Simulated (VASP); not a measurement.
# KBr: NMR shieldings, part 2 of 2

What are the shielding tensors of KBr? The cell is of the CsCl type, one of the forms listed for this formula. The start is a computed cell from the Materials Project.

VASP 6.6.1, plane waves and PAW; the level of theory is named at each step.

So far. Step 2 (Ground state): The cell has a gap of 3.52 eV on this mesh and a pressure of -2.6 GPa, which holds the misfit of the given cell and coordinates with this functional, and any error of cutoff, mesh and data sets. Spin-orbit coupling is left out, which can shift or reorder these edges.

## Step 3: Shielding tensors

This step: chemical shifts by linear response (GIPAW), LDA; plane waves and PAW (Br, K_sv) (VASP 6.6.1).

LCHIMAG computes the induced currents by linear response. It needs tightly converged orbitals and a cutoff well above the default; LEFG adds the field gradients at no cost.

Contents of INCAR:

```
SYSTEM = KBr
PREC = Accurate
ENCUT = 370
EDIFF = 1E-09
NELM = 100
ISMEAR = 0
SIGMA = 0.01
LREAL = .FALSE.
ALGO = Normal
GGA = CA
NBANDS = 14
LWAVE = .FALSE.
LCHARG = .FALSE.
KPAR = 4
LCHIMAG = .TRUE.
LEFG = .TRUE.
DQ = 0.001
ICHIBARE = 1
LNMR_SYM_RED = .TRUE.
```

Contents of POSCAR:

```
KBr
1.0
    4.0434990000      0.0000000000      0.0000000000
    0.0000000000      4.0434990000      0.0000000000
    0.0000000000      0.0000000000      4.0434990000
Br K
1 1
Direct
    0.5000000000      0.5000000000      0.5000000000
    0.0000000000      0.0000000000      0.0000000000
```

Contents of KPOINTS:

```
Automatic mesh
0
Gamma
6 6 6
0 0 0
```

PAW data sets: Br and K_sv (LDA family, release 64).

The run is started by

```sh
$ mpirun -np 4 vasp_std
```

Log:

```text
[banner, memory and clock lines left out]
running    4 mpi-ranks, on    1 nodes
 distrk:  each k-point on    1 cores,    4 groups
 distr:  one band on    1 cores,    1 groups

 POSCAR found type information on POSCAR BrK
 POSCAR found :  2 types and       2 ions
 LDA part: xc-table for (Slater(with rela. corr.)+CA(PZ))
 , standard interpolation
 POSCAR, INCAR and KPOINTS ok, starting setup
 FFT: planning ... GRIDC
 FFT: planning ... GRID_SOFT
 FFT: planning ... GRID
 WAVECAR not read
 entering main loop
       N       E                     dE             d eps       ncg     rms          rms(c)
DAV:   1     0.831306712043E+02    0.83131E+02   -0.57835E+03   560   0.780E+02
DAV:   2    -0.203741524057E+01   -0.85168E+02   -0.79428E+02   732   0.227E+02
DAV:   3    -0.672697909895E+01   -0.46896E+01   -0.46682E+01   802   0.452E+01
DAV:   4    -0.689194372683E+01   -0.16496E+00   -0.16493E+00   832   0.807E+00
DAV:   5    -0.689346236741E+01   -0.15186E-02   -0.15186E-02   768   0.800E-01    0.271E+00
DAV:   6    -0.672181155095E+01    0.17165E+00   -0.14090E-01   662   0.234E+00    0.206E+00
DAV:   7    -0.668669286743E+01    0.35119E-01   -0.63776E-02   686   0.172E+00    0.103E+00
DAV:   8    -0.668451836122E+01    0.21745E-02   -0.12105E-02   790   0.804E-01    0.121E-01
DAV:   9    -0.668442227722E+01    0.96084E-04   -0.53928E-04   742   0.162E-01    0.627E-02
DAV:  10    -0.668444558467E+01   -0.23307E-04   -0.86063E-05   662   0.825E-02    0.141E-02
DAV:  11    -0.668444457271E+01    0.10120E-05   -0.32157E-06   802   0.116E-02    0.796E-03
DAV:  12    -0.668444426289E+01    0.30981E-06   -0.23388E-06   680   0.113E-02    0.132E-03
DAV:  13    -0.668444427921E+01   -0.16320E-07   -0.66788E-08   688   0.268E-03    0.865E-04
DAV:  14    -0.668444428135E+01   -0.21314E-08   -0.13970E-08   732   0.726E-04    0.145E-04
DAV:  15    -0.668444428097E+01    0.37335E-09   -0.13255E-09   584   0.261E-04
ion   1
     0.0000000    -0.0000000    -0.0000000     0.0000000     0.0000000     0.0000000
     0.0000501    -0.0000000    -0.0000000     0.0000000     0.0000000     0.0000000
     0.0000689    -0.0000000    -0.0000000     0.0000000     0.0000000     0.0000000
     0.0000949    -0.0000000    -0.0000000     0.0000000     0.0000000     0.0000000
     0.0001307    -0.0000000    -0.0000000     0.0000000     0.0000000     0.0000000

     0.0000000    -0.0000000    -0.0000000     0.0000000     0.0000000     0.0000000
     0.0000501    -0.0000000    -0.0000000     0.0000000     0.0000000     0.0000000
     0.0000689    -0.0000000    -0.0000000     0.0000000     0.0000000     0.0000000
     0.0000949    -0.0000000    -0.0000000     0.0000000     0.0000000     0.0000000
     0.0001307    -0.0000000    -0.0000000     0.0000000     0.0000000     0.0000000

ion   2
     0.0000000     0.0000000     0.0000000     0.0000000     0.0000000    -0.0000000
     0.0000394     0.0000000     0.0000000     0.0000000     0.0000000    -0.0000000
     0.0000543     0.0000000     0.0000000     0.0000000     0.0000000    -0.0000000
     0.0000748     0.0000000     0.0000000     0.0000000     0.0000000    -0.0000000
     0.0001030     0.0000000     0.0000000     0.0000000     0.0000000    -0.0000000

     0.0000000     0.0000000     0.0000000     0.0000000     0.0000000    -0.0000000
     0.0000394     0.0000000     0.0000000     0.0000000     0.0000000    -0.0000000
     0.0000543     0.0000000     0.0000000     0.0000000     0.0000000    -0.0000000
     0.0000748     0.0000000     0.0000000     0.0000000     0.0000000    -0.0000000
     0.0001030     0.0000000     0.0000000     0.0000000     0.0000000    -0.0000000

   1 F= -.66844443E+01 E0= -.66844443E+01  d E =-.110938E-45
DAV:   1    -0.174149365724E+03   -0.17415E+03    0.00000E+00     0   0.000E+00
DAV:   2    -0.174149365724E+03    0.00000E+00    0.00000E+00     0   0.000E+00
BDIR= 1  IDIR= 2  IQ= -1
DAV:   1    -0.348283876823E+03   -0.34828E+03   -0.92457E-03   686   0.718E-01
DAV:   2    -0.348284000400E+03   -0.12358E-03   -0.12358E-03   714   0.220E-01
DAV:   3    -0.348284006069E+03   -0.56691E-05   -0.56691E-05   856   0.328E-02
DAV:   4    -0.348284006118E+03   -0.48148E-07   -0.48198E-07   750   0.371E-03
DAV:   5    -0.348284006119E+03   -0.11638E-08   -0.10944E-08   728   0.348E-04
DAV:   6    -0.348284006119E+03    0.78444E-11   -0.10328E-10   490   0.634E-05
       N       E                     dE             d eps       ncg     rms
RMM:   1    -0.598134819172E+02   -0.59813E+02   -0.10676E+02   966   0.555E+01
RMM:   2    -0.613253395145E+02   -0.15119E+01   -0.60871E+00  1132   0.755E+00
RMM:   3    -0.614371617649E+02   -0.11182E+00   -0.30123E-01  1088   0.138E+00
RMM:   4    -0.614448373269E+02   -0.76756E-02   -0.26626E-02  1149   0.320E-01
RMM:   5    -0.614454941610E+02   -0.65683E-03   -0.26617E-03  1158   0.867E-02
RMM:   6    -0.614455507891E+02   -0.56628E-04   -0.16011E-04  1129   0.214E-02
RMM:   7    -0.614455555051E+02   -0.47160E-05   -0.20956E-05  1040   0.617E-03
RMM:   8    -0.614455558521E+02   -0.34703E-06   -0.72908E-07   912   0.142E-03
RMM:   9    -0.614455558810E+02   -0.28892E-07   -0.10319E-07   731   0.421E-04
RMM:  10    -0.614455558839E+02   -0.29252E-08   -0.43311E-09   680   0.134E-04
RMM:  11    -0.614455558841E+02   -0.20406E-09   -0.84895E-10   636   0.657E-05
BDIR= 1  IDIR= 2  IQ=  0
DAV:   1    -0.348298759748E+03   -0.34830E+03   -0.15950E-10   322   0.937E-05
DAV:   2    -0.348298759748E+03   -0.45077E-10   -0.26054E-11   292   0.367E-05
       N       E                     dE             d eps       ncg     rms
RMM:   1    -0.598308426289E+02   -0.59831E+02   -0.10683E+02   966   0.555E+01
RMM:   2    -0.613421143297E+02   -0.15113E+01   -0.60773E+00  1128   0.756E+00
RMM:   3    -0.614531824103E+02   -0.11107E+00   -0.29905E-01  1082   0.138E+00
RMM:   4    -0.614606805726E+02   -0.74982E-02   -0.25842E-02  1127   0.316E-01
RMM:   5    -0.614613270309E+02   -0.64646E-03   -0.26111E-03  1108   0.856E-02
RMM:   6    -0.614613832033E+02   -0.56172E-04   -0.15762E-04  1080   0.211E-02
RMM:   7    -0.614613878416E+02   -0.46384E-05   -0.20346E-05   970   0.611E-03
RMM:   8    -0.614613881777E+02   -0.33609E-06   -0.70014E-07   843   0.140E-03
RMM:   9    -0.614613882055E+02   -0.27777E-07   -0.97132E-08   676   0.412E-04
RMM:  10    -0.614613882083E+02   -0.27820E-08   -0.39660E-09   606   0.132E-04
RMM:  11    -0.614613882085E+02   -0.17936E-09   -0.72259E-10   559   0.641E-05
BDIR= 1  IDIR= 2  IQ=  1
DAV:   1    -0.348313316265E+03   -0.34831E+03   -0.92391E-03   686   0.718E-01
DAV:   2    -0.348313440342E+03   -0.12408E-03   -0.12408E-03   714   0.220E-01
DAV:   3    -0.348313446071E+03   -0.57292E-05   -0.57292E-05   850   0.330E-02
[...]
RMM:   1    -0.539307271931E+02   -0.53931E+02   -0.82179E+01  1002   0.547E+01
RMM:   2    -0.552888852480E+02   -0.13582E+01   -0.65674E+00  1181   0.787E+00
RMM:   3    -0.553931883577E+02   -0.10430E+00   -0.24894E-01  1136   0.157E+00
RMM:   4    -0.553999075518E+02   -0.67192E-02   -0.26418E-02  1212   0.392E-01
RMM:   5    -0.554005592357E+02   -0.65168E-03   -0.17339E-03  1216   0.102E-01
RMM:   6    -0.554006087377E+02   -0.49502E-04   -0.17623E-04  1209   0.272E-02
RMM:   7    -0.554006126943E+02   -0.39565E-05   -0.13753E-05  1148   0.719E-03
RMM:   8    -0.554006129778E+02   -0.28352E-06   -0.86890E-07  1000   0.169E-03
RMM:   9    -0.554006129970E+02   -0.19252E-07   -0.68074E-08   843   0.463E-04
RMM:  10    -0.554006129986E+02   -0.15357E-08   -0.48122E-09   792   0.142E-04
RMM:  11    -0.554006129987E+02   -0.14583E-09   -0.49862E-10   715   0.650E-05
BDIR= 3  IDIR= 1  IQ=  0
DAV:   1    -0.348298759748E+03   -0.34830E+03   -0.15918E-10   322   0.937E-05
DAV:   2    -0.348298759748E+03    0.67075E-11   -0.25002E-11   292   0.367E-05
       N       E                     dE             d eps       ncg     rms
RMM:   1    -0.539334083914E+02   -0.53933E+02   -0.82195E+01  1002   0.547E+01
RMM:   2    -0.552892135440E+02   -0.13558E+01   -0.65519E+00  1181   0.787E+00
RMM:   3    -0.553926832724E+02   -0.10347E+00   -0.24636E-01  1125   0.157E+00
RMM:   4    -0.553993315652E+02   -0.66483E-02   -0.26164E-02  1178   0.391E-01
RMM:   5    -0.553999729148E+02   -0.64135E-03   -0.16952E-03  1176   0.101E-01
RMM:   6    -0.554000211827E+02   -0.48268E-04   -0.17100E-04  1142   0.263E-02
RMM:   7    -0.554000250586E+02   -0.38759E-05   -0.13171E-05  1054   0.691E-03
RMM:   8    -0.554000253321E+02   -0.27354E-06   -0.83255E-07   942   0.163E-03
RMM:   9    -0.554000253510E+02   -0.18849E-07   -0.64000E-08   773   0.442E-04
RMM:  10    -0.554000253524E+02   -0.14519E-08   -0.44660E-09   722   0.137E-04
RMM:  11    -0.554000253526E+02   -0.14111E-09   -0.47601E-10   636   0.631E-05
BDIR= 3  IDIR= 1  IQ=  1
DAV:   1    -0.348310656082E+03   -0.34831E+03   -0.10030E-02   680   0.716E-01
DAV:   2    -0.348310788807E+03   -0.13273E-03   -0.13273E-03   790   0.220E-01
DAV:   3    -0.348310792857E+03   -0.40502E-05   -0.40502E-05   786   0.302E-02
DAV:   4    -0.348310792914E+03   -0.56327E-07   -0.56325E-07   814   0.390E-03
DAV:   5    -0.348310792915E+03   -0.10054E-08   -0.96458E-09   770   0.401E-04
       N       E                     dE             d eps       ncg     rms
RMM:   1    -0.539353560578E+02   -0.53935E+02   -0.82211E+01  1002   0.547E+01
RMM:   2    -0.552885700715E+02   -0.13532E+01   -0.65349E+00  1181   0.787E+00
RMM:   3    -0.553912528490E+02   -0.10268E+00   -0.24383E-01  1135   0.157E+00
RMM:   4    -0.553978542740E+02   -0.66014E-02   -0.26027E-02  1211   0.391E-01
RMM:   5    -0.553984944558E+02   -0.64018E-03   -0.16896E-03  1217   0.102E-01
RMM:   6    -0.553985429593E+02   -0.48504E-04   -0.17354E-04  1207   0.271E-02
RMM:   7    -0.553985468287E+02   -0.38693E-05   -0.13377E-05  1149   0.714E-03
RMM:   8    -0.553985471042E+02   -0.27549E-06   -0.84968E-07   996   0.168E-03
RMM:   9    -0.553985471229E+02   -0.18707E-07   -0.65725E-08   842   0.460E-04
RMM:  10    -0.553985471243E+02   -0.14734E-08   -0.46684E-09   790   0.141E-04
RMM:  11    -0.553985471245E+02   -0.14403E-09   -0.48862E-10   712   0.648E-05
BDIR= 3  IDIR= 2  IQ= -1
DAV:   1    -0.348283876823E+03   -0.34828E+03   -0.92457E-03   686   0.718E-01
DAV:   2    -0.348284000400E+03   -0.12358E-03   -0.12358E-03   714   0.220E-01
DAV:   3    -0.348284006069E+03   -0.56690E-05   -0.56691E-05   856   0.328E-02
DAV:   4    -0.348284006118E+03   -0.48261E-07   -0.48198E-07   750   0.371E-03
DAV:   5    -0.348284006119E+03   -0.11177E-08   -0.10946E-08   728   0.348E-04
DAV:   6    -0.348284006119E+03   -0.22226E-10   -0.10428E-10   490   0.634E-05
       N       E                     dE             d eps       ncg     rms
RMM:   1    -0.506149631430E+02   -0.50615E+02   -0.73709E+01   983   0.545E+01
RMM:   2    -0.518451884845E+02   -0.12302E+01   -0.65059E+00  1179   0.790E+00
RMM:   3    -0.519398382760E+02   -0.94650E-01   -0.21611E-01  1131   0.158E+00
RMM:   4    -0.519461704420E+02   -0.63322E-02   -0.25974E-02  1224   0.414E-01
RMM:   5    -0.519467226886E+02   -0.55225E-03   -0.12384E-03  1209   0.921E-02
RMM:   6    -0.519467614955E+02   -0.38807E-04   -0.17408E-04  1220   0.252E-02
RMM:   7    -0.519467646117E+02   -0.31162E-05   -0.89854E-06  1134   0.610E-03
RMM:   8    -0.519467648391E+02   -0.22736E-06   -0.86162E-07  1015   0.160E-03
RMM:   9    -0.519467648597E+02   -0.20695E-07   -0.73067E-08   869   0.464E-04
RMM:  10    -0.519467648615E+02   -0.17329E-08   -0.59124E-09   819   0.147E-04
RMM:  11    -0.519467648616E+02   -0.15308E-09   -0.48979E-10   739   0.657E-05
BDIR= 3  IDIR= 2  IQ=  0
DAV:   1    -0.348298759748E+03   -0.34830E+03   -0.15935E-10   322   0.937E-05
DAV:   2    -0.348298759748E+03    0.26034E-10   -0.24910E-11   292   0.367E-05
       N       E                     dE             d eps       ncg     rms
RMM:   1    -0.506315913451E+02   -0.50632E+02   -0.73796E+01   983   0.545E+01
RMM:   2    -0.518663033564E+02   -0.12347E+01   -0.65316E+00  1178   0.791E+00
RMM:   3    -0.519609280289E+02   -0.94625E-01   -0.21581E-01  1120   0.158E+00
RMM:   4    -0.519672387024E+02   -0.63107E-02   -0.25939E-02  1185   0.414E-01
RMM:   5    -0.519677866546E+02   -0.54795E-03   -0.12202E-03  1152   0.910E-02
RMM:   6    -0.519678246369E+02   -0.37982E-04   -0.17087E-04  1149   0.245E-02
RMM:   7    -0.519678276523E+02   -0.30154E-05   -0.86961E-06  1048   0.589E-03
RMM:   8    -0.519678278725E+02   -0.22018E-06   -0.83227E-07   943   0.153E-03
RMM:   9    -0.519678278925E+02   -0.20072E-07   -0.70948E-08   770   0.442E-04
RMM:  10    -0.519678278942E+02   -0.16633E-08   -0.55630E-09   712   0.139E-04
RMM:  11    -0.519678278943E+02   -0.14294E-09   -0.47148E-10   645   0.639E-05
BDIR= 3  IDIR= 2  IQ=  1
DAV:   1    -0.348313316265E+03   -0.34831E+03   -0.92391E-03   686   0.718E-01
DAV:   2    -0.348313440342E+03   -0.12408E-03   -0.12408E-03   714   0.220E-01
DAV:   3    -0.348313446071E+03   -0.57292E-05   -0.57292E-05   850   0.330E-02
DAV:   4    -0.348313446121E+03   -0.49822E-07   -0.49849E-07   756   0.375E-03
DAV:   5    -0.348313446122E+03   -0.11561E-08   -0.11638E-08   726   0.356E-04
DAV:   6    -0.348313446122E+03   -0.32514E-10   -0.11411E-10   484   0.677E-05
       N       E                     dE             d eps       ncg     rms
RMM:   1    -0.506478564718E+02   -0.50648E+02   -0.73877E+01   981   0.545E+01
RMM:   2    -0.518866838120E+02   -0.12388E+01   -0.65554E+00  1179   0.791E+00
RMM:   3    -0.519812941517E+02   -0.94610E-01   -0.21560E-01  1134   0.158E+00
RMM:   4    -0.519875823868E+02   -0.62882E-02   -0.25944E-02  1223   0.412E-01
RMM:   5    -0.519881328061E+02   -0.55042E-03   -0.12245E-03  1213   0.915E-02
RMM:   6    -0.519881713030E+02   -0.38497E-04   -0.17406E-04  1215   0.252E-02
RMM:   7    -0.519881744079E+02   -0.31050E-05   -0.89212E-06  1139   0.612E-03
RMM:   8    -0.519881746352E+02   -0.22722E-06   -0.87225E-07  1017   0.160E-03
RMM:   9    -0.519881746562E+02   -0.21025E-07   -0.74551E-08   875   0.466E-04
RMM:  10    -0.519881746580E+02   -0.17829E-08   -0.62329E-09   816   0.148E-04
RMM:  11    -0.519881746581E+02   -0.16129E-09   -0.53008E-10   743   0.667E-05
       N       E                     dE             d eps       ncg     rms
RLQ:   1    -0.637350578333E+00   -0.63735E+00   -0.72536E+00   795   0.290E+01
RLQ:   2    -0.669017644419E+00   -0.31667E-01   -0.55267E-02  1059   0.821E-01
RLQ:   3    -0.670037113922E+00   -0.10195E-02   -0.35800E-03  1042   0.128E-01
RLQ:   4    -0.670077675059E+00   -0.40561E-04   -0.82702E-05  1034   0.250E-02
RLQ:   5    -0.670080338013E+00   -0.26630E-05   -0.78436E-06   989   0.534E-03
RLQ:   6    -0.670080542463E+00   -0.20445E-06   -0.59789E-07   867   0.136E-03
RLQ:   7    -0.670080552310E+00   -0.98474E-08   -0.20728E-08   730   0.305E-04
RLQ:   8    -0.670080552958E+00   -0.64727E-09   -0.14383E-09   651   0.975E-05
```

Wall time 39 s (4 MPI ranks of Intel Xeon 6975P-C (Granite Rapids), shared host); peak memory 0.72 GiB.

OUTCAR, selected parts (step 3):

```text
The static configuration has the point symmetry O_h .

 Found     20 irreducible k-points:

   k-points           NKPTS =     20   k-points in BZ     NKDIM =     20   number of bands    NBANDS=     14

   ENCUT  =  370.0 eV  27.19 Ry    5.21 a.u.   6.34  6.34  6.34*2*pi/ulx,y,z

   NELECT =      16.0000    total number of electrons

  Total       -1.0927420     -1.0927420     -1.0927420      0.0000000      0.0000000     -0.0000000
  in kB      -26.4823292    -26.4823292    -26.4823292      0.0000000      0.0000000     -0.0000000
  external PRESSURE =     -26.4823292 kB  Pullay stress =       0.0000000 kB

  energy-cutoff  :      370.00
  volume of cell :       66.11
      direct lattice vectors                 reciprocal lattice vectors
     4.043499000  0.000000000  0.000000000     0.247310559  0.000000000  0.000000000
     0.000000000  4.043499000  0.000000000     0.000000000  0.247310559  0.000000000
     0.000000000  0.000000000  4.043499000     0.000000000  0.000000000  0.247310559

 Electric field gradients after diagonalization (V/A^2)
 (convention: |V_zz| > |V_xx| > |V_yy|)
----------------------------------------------------------------------
 ion       V_xx      V_yy      V_zz     asymmetry (V_yy - V_xx)/ V_zz
----------------------------------------------------------------------
   1       0.000     0.000    -0.000       0.027
   2      -0.000     0.000    -0.000      -1.453
----------------------------------------------------------------------

  ORBITAL MAGNETIC SUSCEPTIBILITY, excluding core contribution
 -------------------------------------------------------------
  Approximate magnetic susceptibility, pGv (10^-6 cm^3/mole)
     1        -45.431540          0.000000          0.000000
     2          0.000000        -45.431540          0.000000
     3         -0.000000          0.000000        -45.431540
 -------------------------------------------------------------
  Approximate magnetic susceptibility, vGv (10^-6 cm^3/mole)
     1        -43.244537          0.000000         -0.000000
     2          0.000000        -43.244537          0.000000
     3          0.000000          0.000000        -43.244537

  CSA tensor (J. Mason, Solid State Nucl. Magn. Reson. 2, 285 (1993))
  for chemical shielding  (including the isotropic core contribution)

  BDIR labels direction of applied magnetic field (i.e. B0)
  For BDIR==1, B0 along x-axis, etc.
  Induced field listed along cartesian directions for each BDIR
 ------------------------------------------------------------------------------------------
                 EXCLUDING G=0 CONTRIBUTION              INCLUDING G=0 CONTRIBUTION
 ------------------------------------------------------------------------------------------
  ion  BDIR            X           Y           Z                X           Y           Z
          (   iso_shield        span        skew ) (   iso_shield        span        skew )
 ------------------------------------------------------------------------------------------
    1     1    2430.3335      0.0000      0.0000        2441.3676      0.0000      0.0000
          2      -0.0000   2430.3335      0.0000          -0.0000   2441.3676      0.0000
          3       0.0000      0.0000   2430.3335           0.0000      0.0000   2441.3676
          (    2430.3335      0.0000      0.0000 ) (    2441.3676      0.0000      0.0000 )

    2     1    1151.6429      0.0000      0.0000        1162.6770     -0.0000     -0.0000
          2       0.0000   1151.6429     -0.0000           0.0000   1162.6770     -0.0000
          3       0.0000      0.0000   1151.6429           0.0000      0.0000   1162.6770
          (    1151.6429      0.0000      0.0000 ) (    1162.6770      0.0000      0.0000 )
 ------------------------------------------------------------------------------------------

[... 5 parts as in an earlier step ...]

[... 2 further parts left out ...]
```

This step gave:

| Property | Result |
| --- | --- |
| free energy (TOTEN) | -6.684 eV |
| Fermi energy | -0.8288 eV |
| pressure | -2.648 GPa |
| gap on the k-mesh | 3.482 eV |
| least direct gap on the k-mesh | 3.751 eV |

Valence and core; the G = 0 term is that of a spherical sample. NMR shielding, by row:

| atom | isotropic shielding (ppm) | span (ppm) | skew | isotropic shielding without the G = 0 term (ppm) |
| --- | --- | --- | --- | --- |
| Br1 | 2441 | 0 | - | 2430 |
| K2 | 1163 | 0 | - | 1152 |

Electric field gradients, by row:

| atom | Vxx (V/Å²) | Vyy (V/Å²) | Vzz (V/Å²) | asymmetry |
| --- | --- | --- | --- | --- |
| Br1 | 0 | 0 | 0 | - |
| K2 | 0 | 0 | 0 | - |

## Step 4: Summary of results

| Property | Result |
| --- | --- |
| Br, isotropic shielding | 2441.4 ppm |
| K, isotropic shielding | 1162.7 ppm |

**Reading.** At LDA the isotropic shieldings are Br 2441.4 ppm; K 1162.7 ppm. In the first run all tensors are isotropic to 0.5 ppm, as the cubic site symmetry asks. In the undistorted cell the field gradients vanish by symmetry; what its table shows is numerical noise. Shifts were not obtained, since a shift is the shielding of a reference compound, computed alike, less these values. The G = 0 term is the part set by the sample's shape, taken here for a sphere. Spin-orbit effects on the shifts of and near heavy atoms are left out. No finer mesh was run. The cell is of the CsCl type, one of the forms listed for this formula.

[Lines on the potential files, build, host, timing and source positions are cut from VASP's logs without a mark.]

[Logs are printed without paths, hosts, clocks, repeated set-up lines and the standing remarks that a program may print on its own settings, such as how far it seeks lower states.]

[Hosts, paths, dates, database ids (printed as entryN), source tags and the programs' standing remarks are cut or masked in the printed files.]
